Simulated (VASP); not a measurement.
# EuS (Fm-3m) in VASP: further runs

EuS is run at these levels: PBEsol+U, r2SCAN+U; tasks: single point.

Everything below comes from runs of VASP 6.6.1. Logs are shortened: lines on timing, memory, paths and dates and some standing lists are left out, and cuts for length are marked.

### Step 1. The cell of the first run

It takes space group Fm-3m (No. 225, cubic). The conventional cell has a = 5.957 Å, b = 5.957 Å, c = 5.957 Å, α = 90.00°, β = 90.00°, γ = 90.00°. Eu (site symmetry m-3m) has 6 S at 2.98 Å within 3.9 Å. Within 3.9 Å of S (site symmetry m-3m) lie 6 Eu at 2.98 Å.

### Step 2. Single point, PBEsol+U, collinear spin, ferromagnetic start

Input file INCAR:

```
SYSTEM = EuS
ALGO = Normal
EDIFF = 1E-6
ENCUT = 600
GGA = PS
GGA_COMPAT = .FALSE.
ISIF = 2
ISMEAR = 0
ISPIN = 2
LASPH = .TRUE.
LCHARG = .FALSE.
LDAU = .TRUE.
LDAUJ = 0 0
LDAUL = 3 -1
LDAUPRINT = 1
LDAUTYPE = 2
LDAUU = 8 0
LMAXMIX = 6
LORBIT = 11
LREAL = .FALSE.
LWAVE = .FALSE.
MAGMOM = 7 0
NBANDS = 22
NELM = 200
PREC = Accurate
SIGMA = 0.02
```

Input file KPOINTS:

```
k-points
0
G
  7 7 7
  0 0 0
```

Input file POSCAR:

```
EuS
1.0
    0.0000000000      2.9785000000      2.9785000000
    2.9785000000      0.0000000000      2.9785000000
    2.9785000000      2.9785000000      0.0000000000
Eu S
1 1
Direct
    0.0000000000      0.0000000000      0.0000000000
    0.5000000000      0.5000000000      0.5000000000
```

Potentials or basis: VASP PAW PBE potentials, release 64 (Eu, S).

Command:

```
cat potpaw_PBE.64/Eu/POTCAR potpaw_PBE.64/S/POTCAR > POTCAR
mpirun -np 1 vasp_std > vasp.out
```

OUTCAR:

```text
SYSTEM = EuS
   EDIFF = 1E-6
   ENCUT = 600
   GGA = PS
   ISIF = 2
   ISMEAR = 0
   ISPIN = 2
   LASPH = .TRUE.
   LORBIT = 11
   LREAL = .FALSE.
   NELM = 200
   PREC = Accurate

 ion  position               nearest neighbor table
   1  0.000  0.000  0.000-   2 2.98   2 2.98   2 2.98   2 2.98   2 2.98   2 2.98
   2  0.500  0.500  0.500-   1 2.98   1 2.98   1 2.98   1 2.98   1 2.98   1 2.98

  LATTYP: Found a face centered cubic cell.
 ALAT       =     5.9570000000

  Lattice vectors:

 A1 = (   0.0000000000,   2.9785000000,   2.9785000000)
 A2 = (   2.9785000000,   0.0000000000,   2.9785000000)
 A3 = (   2.9785000000,   2.9785000000,   0.0000000000)

Analysis of symmetry for initial positions (statically):
=====================================================================
 Subroutine PRICEL returns:
 Original cell was already a primitive cell.

 Routine SETGRP: Setting up the symmetry group for a
 face centered cubic supercell.

 Subroutine GETGRP returns: Found 48 space group operations
 (whereof 48 operations were pure point group operations)
 out of a pool of 48 trial point group operations.

The static configuration has the point symmetry O_h .

Analysis of symmetry for dynamics (positions and initial velocities):
=====================================================================
 Subroutine PRICEL returns:
 Original cell was already a primitive cell.

 Routine SETGRP: Setting up the symmetry group for a
 face centered cubic supercell.

 Subroutine GETGRP returns: Found 48 space group operations
 (whereof 48 operations were pure point group operations)
 out of a pool of 48 trial point group operations.

The dynamic configuration has the point symmetry O_h .

Analysis of structural, dynamic, and magnetic symmetry:
=====================================================================
 Subroutine PRICEL returns:
 Original cell was already a primitive cell.

 Routine SETGRP: Setting up the symmetry group for a
 face centered cubic supercell.

 Subroutine GETGRP returns: Found 48 space group operations
 (whereof 48 operations were pure point group operations)
 out of a pool of 48 trial point group operations.

The overall configuration has the point symmetry O_h .

 Subroutine INISYM returns: Found 48 space group operations
 (whereof 48 operations are pure point group operations),
 and found     1 'primitive' translations

----------------------------------------------------------------------------------------

                                     Primitive cell

  volume of cell :      52.8473

  direct lattice vectors                    reciprocal lattice vectors
     0.000000000  2.978500000  2.978500000    -0.167869733  0.167869733  0.167869733
     2.978500000  0.000000000  2.978500000     0.167869733 -0.167869733  0.167869733
     2.978500000  2.978500000  0.000000000     0.167869733  0.167869733 -0.167869733

  length of vectors
     4.212235096  4.212235096  4.212235096     0.290758907  0.290758907  0.290758907

  position of ions in fractional coordinates (direct lattice)
     0.000000000  0.000000000  0.000000000
     0.500000000  0.500000000  0.500000000

  ion indices of the primitive-cell ions
   primitive index   ion index
                 1           1
                 2           2

----------------------------------------------------------------------------------------

 KPOINTS: k-points

Automatic generation of k-mesh.
 Grid dimensions read from file:
 generate k-points for:    7    7    7

 Generating k-lattice:

[... 64 lines left out ...]
   POTIM  = 0.5000    time-step for ionic-motion
   TEBEG  =    0.0;   TEEND  =   0.0 temperature during run
   PSTRESS=    0.0 pullay stress
   NELECT =      23.0000    total number of electrons
   NUPDOWN=      -1.0000    fix difference up-down
   EMIN   =  10.00;   EMAX   =-10.00  energy-range for DOS
   EFERMI =   0.00;   METHOD = LEGACY
   ISMEAR =     0;   SIGMA  =   0.02  broadening in eV -4-tet -1-fermi 0-gaus
   EFERMI_NEDOS =   21; number of points for ismear=-14 and -15
   IALGO  =     38    algorithm
   IMIX   =      4    mixing-type and parameters
     AMIX     =   0.40;   BMIX     =  1.00
     AMIX_MAG =   1.60;   BMIX_MAG =  1.00
  volume/ion in A,a.u.               =      26.42       178.32
  Fermi-wavevector in a.u.,A,eV,Ry     =   1.240633  2.344456 20.941667  1.539169
  Thomas-Fermi vector in A             =   2.375065
   LORBIT       =     11    0 simple, 1 ext, 2 COOP (PROOUT), +10 PAW based schemes
 LDA+U is selected, type is set to LDAUTYPE =  2
   angular momentum for each species LDAUL =     3   -1
   U (eV)           for each species LDAUU =   8.0  0.0
   J (eV)           for each species LDAUJ =   0.0  0.0
   GGA     = PS    functional components
   LHFCALC =     F    Hartree Fock is set to
   AEXX    =    0.0000 exact exchange contribution
   IVDW    =     0    specifies the selected vdW correction
   LEPSILON=     F    determine dielectric tensor
   LRPA    =     F    only Hartree local field effects (RPA)
 spin polarized calculation
 Gauss-broadening in eV      SIGMA  =   0.02
  energy-cutoff  :      600.00
  volume of cell :       52.85
 maximum number of plane-waves:      1807
 NGX is ok and might be reduce to    36
   NGX = 17   NGY = 17   NGZ = 17

atom =   1  type =  1  l = 3

 onsite density matrix

spin component  1

  0.9778 -0.0000 -0.0004  0.0000 -0.0000  0.0000  0.0000
 -0.0000  0.9779  0.0000 -0.0000 -0.0000  0.0000 -0.0000
 -0.0004  0.0000  0.9780  0.0000  0.0000  0.0000 -0.0000
  0.0000 -0.0000  0.0000  0.9774  0.0000 -0.0000 -0.0000
 -0.0000 -0.0000  0.0000  0.0000  0.9780  0.0000  0.0004
  0.0000  0.0000  0.0000 -0.0000  0.0000  0.9783 -0.0000
  0.0000 -0.0000 -0.0000 -0.0000  0.0004 -0.0000  0.9778

spin component  2

  0.0017 -0.0000  0.0008  0.0000 -0.0000 -0.0000 -0.0000
 -0.0000  0.0000  0.0000 -0.0000  0.0000  0.0000  0.0000
  0.0008  0.0000  0.0012 -0.0000  0.0000 -0.0000  0.0000
  0.0000 -0.0000 -0.0000  0.0023 -0.0000  0.0000 -0.0000
 -0.0000  0.0000  0.0000 -0.0000  0.0012 -0.0000 -0.0008
 -0.0000  0.0000 -0.0000  0.0000 -0.0000  0.0006 -0.0000
 -0.0000  0.0000  0.0000 -0.0000 -0.0008 -0.0000  0.0017

 occupancies and eigenvectors

  o =  0.0000  v =  0.0000  0.0000  0.0000  0.0000  0.0000  0.0000  0.0000  0.0000  1.0000 -0.0000  0.0000 -0.0000 -0.0000 -0.0000      0.0000  0.0000  0.0000  0.0000  0.0000  0.0000  0.0000  0.0000  0.0000  0.0000  0.0000  0.0000  0.0000  0.0000
  o =  0.0006  v =  0.0000  0.0000  0.0000  0.0000  0.0000  0.0000  0.0000  0.0065  0.0000 -0.0084  0.0000  0.7905  0.0006  0.6123      0.0000  0.0000  0.0000  0.0000  0.0000  0.0000  0.0000  0.0000  0.0000  0.0000  0.0000  0.0000  0.0000  0.0000
  o =  0.0006  v =  0.0000  0.0000  0.0000  0.0000  0.0000  0.0000  0.0000  0.6123 -0.0000 -0.7905 -0.0000 -0.0084 -0.0020 -0.0065      0.0000  0.0000  0.0000  0.0000  0.0000  0.0000  0.0000  0.0000  0.0000  0.0000  0.0000  0.0000  0.0000  0.0000
  o =  0.0006  v =  0.0000  0.0000  0.0000  0.0000  0.0000  0.0000  0.0000  0.0012  0.0000 -0.0016 -0.0000 -0.0005  1.0000 -0.0004      0.0000  0.0000  0.0000  0.0000  0.0000  0.0000  0.0000  0.0000  0.0000  0.0000  0.0000  0.0000  0.0000  0.0000
  o =  0.0023  v =  0.0000  0.0000  0.0000  0.0000  0.0000  0.0000  0.0000 -0.0002 -0.0000 -0.0001  1.0000 -0.0001  0.0000  0.0002      0.0000  0.0000  0.0000  0.0000  0.0000  0.0000  0.0000  0.0000  0.0000  0.0000  0.0000  0.0000  0.0000  0.0000
  o =  0.0023  v =  0.0000  0.0000  0.0000  0.0000  0.0000  0.0000  0.0000  0.0454  0.0000  0.0351  0.0002  0.6114 -0.0000 -0.7893      0.0000  0.0000  0.0000  0.0000  0.0000  0.0000  0.0000  0.0000  0.0000  0.0000  0.0000  0.0000  0.0000  0.0000
  o =  0.0023  v =  0.0000  0.0000  0.0000  0.0000  0.0000  0.0000  0.0000 -0.7893  0.0000 -0.6114 -0.0002  0.0351  0.0000 -0.0454      0.0000  0.0000  0.0000  0.0000  0.0000  0.0000  0.0000  0.0000  0.0000  0.0000  0.0000  0.0000  0.0000  0.0000
  o =  0.9774  v = -0.7906 -0.0000 -0.6124  0.0000 -0.0002  0.0000  0.0002  0.0000  0.0000  0.0000  0.0000  0.0000  0.0000  0.0000      0.0000  0.0000  0.0000  0.0000  0.0000  0.0000  0.0000  0.0000  0.0000  0.0000  0.0000  0.0000  0.0000  0.0000
  o =  0.9774  v =  0.0002 -0.0000  0.0002 -0.1671 -0.6038  0.0000  0.7795  0.0000  0.0000  0.0000  0.0000  0.0000  0.0000  0.0000      0.0000  0.0000  0.0000  0.0000  0.0000  0.0000  0.0000  0.0000  0.0000  0.0000  0.0000  0.0000  0.0000  0.0000
  o =  0.9774  v = -0.0001 -0.0000 -0.0000 -0.9859  0.1023 -0.0000 -0.1321  0.0000  0.0000  0.0000  0.0000  0.0000  0.0000  0.0000      0.0000  0.0000  0.0000  0.0000  0.0000  0.0000  0.0000  0.0000  0.0000  0.0000  0.0000  0.0000  0.0000  0.0000
  o =  0.9779  v = -0.0000  1.0000  0.0000 -0.0000 -0.0000  0.0000  0.0000  0.0000  0.0000  0.0000  0.0000  0.0000  0.0000  0.0000      0.0000  0.0000  0.0000  0.0000  0.0000  0.0000  0.0000  0.0000  0.0000  0.0000  0.0000  0.0000  0.0000  0.0000
  o =  0.9783  v =  0.6124  0.0000 -0.7906 -0.0000  0.0003  0.0004  0.0002  0.0000  0.0000  0.0000  0.0000  0.0000  0.0000  0.0000      0.0000  0.0000  0.0000  0.0000  0.0000  0.0000  0.0000  0.0000  0.0000  0.0000  0.0000  0.0000  0.0000  0.0000
  o =  0.9783  v =  0.0002 -0.0000 -0.0002  0.0000 -0.7875  0.0877 -0.6100  0.0000  0.0000  0.0000  0.0000  0.0000  0.0000  0.0000      0.0000  0.0000  0.0000  0.0000  0.0000  0.0000  0.0000  0.0000  0.0000  0.0000  0.0000  0.0000  0.0000  0.0000
  o =  0.9783  v = -0.0003 -0.0000  0.0003 -0.0000  0.0694  0.9961  0.0537  0.0000  0.0000  0.0000  0.0000  0.0000  0.0000  0.0000      0.0000  0.0000  0.0000  0.0000  0.0000  0.0000  0.0000  0.0000  0.0000  0.0000  0.0000  0.0000  0.0000  0.0000

 number of electron      22.9999997 magnetization       6.9999997

 Free energy of the ion-electron system (eV)
  ---------------------------------------------------
  ext. energy  EPLUGINS =         0.00000000
  ---------------------------------------------------
  free energy    TOTEN  =       -19.50693813 eV

  energy without entropy =      -19.50693813  energy(sigma->0) =      -19.50693813

 E-fermi :   2.8603     XC(G=0):  -9.7502

 val. band max:        2.6659705448   @ k =   0.0000   0.0000   0.0000
 cond. band min:       3.5184075161   @ k =   0.4286   0.4286   0.0000
 fundamental gap:      0.8524369713
 Fermi energy:         2.8603030924

 spin component 1

 k-point     1 :       0.0000    0.0000    0.0000
  band No.  band energies     occupation
      1     -36.3641      1.00000
      2     -15.2749      1.00000
      3     -15.2749      1.00000
      4     -15.2749      1.00000
      5      -9.2650      1.00000
      6       0.8855      1.00000
[... 489 lines left out ...]
     21      10.9554      0.00000
     22      12.2421      0.00000
 Fermi energy:         2.8603030924

 spin component 2

 k-point     1 :       0.0000    0.0000    0.0000
  band No.  band energies     occupation
      1     -33.2450      1.00000
      2     -12.9950      1.00000
      3     -12.9950      1.00000
      4     -12.9950      1.00000
      5      -9.2710      1.00000
      6       1.6489      1.00000
[... 489 lines left out ...]
     21      14.0522      0.00000
     22      14.3412      0.00000

------------------------ aborting loop because EDIFF is reached ----------------------------------------

  FORCE on cell =-STRESS in cart. coord.  units (eV):
  Direction    XX          YY          ZZ          XY          YZ          ZX
  --------------------------------------------------------------------------------------
  -------------------------------------------------------------------------------------
  Total       -0.3941293     -0.3941293     -0.3941293     -0.0000000      0.0000000     -0.0000000
  in kB      -11.9488605    -11.9488605    -11.9488605     -0.0000000      0.0000000     -0.0000000
  external PRESSURE =     -11.9488605 kB  Pullay stress =       0.0000000 kB

 VOLUME and BASIS-vectors are now :
 -----------------------------------------------------------------------------
  energy-cutoff  :      600.00
  volume of cell :       52.85
      direct lattice vectors                 reciprocal lattice vectors
     0.000000000  2.978500000  2.978500000    -0.167869733  0.167869733  0.167869733
     2.978500000  0.000000000  2.978500000     0.167869733 -0.167869733  0.167869733
     2.978500000  2.978500000  0.000000000     0.167869733  0.167869733 -0.167869733

 POSITION                                       TOTAL-FORCE (eV/Angst)
 -----------------------------------------------------------------------------------
      0.00000      0.00000      0.00000        -0.000000     -0.000000      0.000000
      2.97850      2.97850      2.97850         0.000000      0.000000     -0.000000
 -----------------------------------------------------------------------------------
    total drift:                               -0.000000      0.000000      0.000000

  FREE ENERGIE OF THE ION-ELECTRON SYSTEM (eV)
  ---------------------------------------------------
  free  energy   TOTEN  =       -19.5069381287 eV

  energy  without entropy=      -19.5069381287  energy(sigma->0) =      -19.50693813

 total charge

# of ion       s       p       d       f       tot
--------------------------------------------------
    1        2.026   5.762   0.243   6.846  14.876
    2        1.312   2.425   0.000   0.000   3.737
--------------------------------------------------
tot          3.338   8.186   0.243   6.846  18.613

 magnetization (x)

# of ion       s       p       d       f       tot
--------------------------------------------------
    1       -0.013  -0.105   0.041   6.829   6.752
    2       -0.006  -0.055   0.000   0.000  -0.061
--------------------------------------------------
tot         -0.019  -0.161   0.041   6.829   6.690
```

Wall time 3.5 min (1 thread of AMD EPYC 7R13 (Zen 3), shared host); peak memory 0.24 GiB.

Results:

```yaml
Free_energy: -19.5069 eV
Pressure: -1.2 GPa
Band_gap_on_the_k_mesh: 0.85 eV, indirect (least direct gap 1.23 eV)
Net_moment: 7.00 μB per cell
Site_moments: Eu +6.75; S -0.06 μB
Valence_electrons_inside_the_program's_atomic_spheres: Eu 14.88; S 3.74
```

Eigenvalues of the final occupation matrices:
| site | spin | trace | eigenvalues |
| --- | --- | --- | --- |
| site 1 f | 1 | 6.85 | 0.98 0.98 0.98 0.98 0.98 0.98 0.98 |
| site 1 f | 2 | 0.01 | 0.00 0.00 0.00 0.00 0.00 0.00 0.00 |

Caveat: the PAW data sets were made with another functional, which shifts forces and pressure a little; spin-orbit coupling is left out, which moves the levels of the heavy elements; a cell with one magnetic atom can't hold antiferromagnetic order, which such compounds often take. A k mesh can miss the band edges.

### Step 3. Single point, r2SCAN+U, collinear spin, ferromagnetic start

POSCAR is that of step 2.

Input file INCAR.step1:

```
ALGO = Normal ; EDIFF = 1E-5
ENCUT = 800 ; GGA = PE
GGA_COMPAT = F ; ISMEAR = 0
ISPIN = 2 ; LASPH = T
LCHARG = F ; LDAU = T
LDAUJ = 0 0 ; LDAUL = 3 -1
LDAUTYPE = 2 ; LDAUU = 6 0
LMAXMIX = 6 ; LREAL = F
LWAVE = T ; MAGMOM = 7 0
NBANDS = 22 ; NELM = 200
PREC = Accurate ; SIGMA = 0.02
```

Input file INCAR.step2:

```
ALGO = Normal ; EDIFF = 1E-6
ENCUT = 800 ; GGA_COMPAT = F
ISIF = 2 ; ISMEAR = 0
ISPIN = 2 ; ISTART = 1
LASPH = T ; LCHARG = F
LDAU = T ; LDAUJ = 0 0
LDAUL = 3 -1 ; LDAUPRINT = 1
LDAUTYPE = 2 ; LDAUU = 6 0
LMAXMIX = 6 ; LMIXTAU = T
LORBIT = 11 ; LREAL = F
LWAVE = F ; MAGMOM = 7 0
METAGGA = R2SCAN ; NBANDS = 22
NELM = 200 ; PREC = Accurate
SIGMA = 0.02
```

Input file KPOINTS:

```
k-points
0
Gamma
  7 7 7
```

Potentials or basis: VASP PAW PBE potentials, release 64 (Eu, S).

Command:

```
cat potpaw_PBE.64/Eu/POTCAR potpaw_PBE.64/S/POTCAR > POTCAR
cp INCAR.step1 INCAR
mpirun -np 1 vasp_std > vasp.out
cp INCAR.step2 INCAR
mpirun -np 1 vasp_std > vasp.out
```

It used 810 s of CPU time on 1 thread of AMD EPYC 7R13 Processor (Zen 3) (shared host).

Results (log left out):

| Quantity | Value |
| --- | --- |
| Free energy | -51.9435 eV |
| Pressure | 0.8 GPa |
| Band gap on the k mesh | 0.80 eV, indirect (least direct gap 1.07 eV) |
| Net moment | 7.00 μB per cell |
| Site moments | Eu +6.64; S -0.07 μB |
| Valence electrons inside the program's atomic spheres | Eu 14.94; S 3.79 |

Levels at points of the mesh, in eV from the valence-band top:
Spin up:
```csv
k point,band 13,band 14,band 15,band 16,band 17,band 18
"(0.00, 0.00, 0.00)",0.00,0.00,0.00,2.64,2.69,2.69
```
Spin down:
```tsv
k point	band 4	band 5	band 6	band 7	band 8	band 9	band 10	band 11	band 12	band 13
(0.00, 0.00, 0.00)	-16.61	-12.93	-1.57	-1.57	-1.57	3.20	3.43	3.43	3.43	4.52
```

Eigenvalues of the final occupation matrices:
| site | spin | trace | eigenvalues |
| --- | --- | --- | --- |
| site 1 f | 1 | 6.84 | 0.98 0.98 0.98 0.98 0.98 0.98 0.98 |
| site 1 f | 2 | 0.01 | 0.00 0.00 0.00 0.00 0.00 0.00 0.00 |

Caveat: the PAW data sets were made with another functional, which shifts forces and pressure a little; spin-orbit coupling is left out, which moves the levels of the heavy elements; a cell with one magnetic atom can't hold antiferromagnetic order, which such compounds often take.
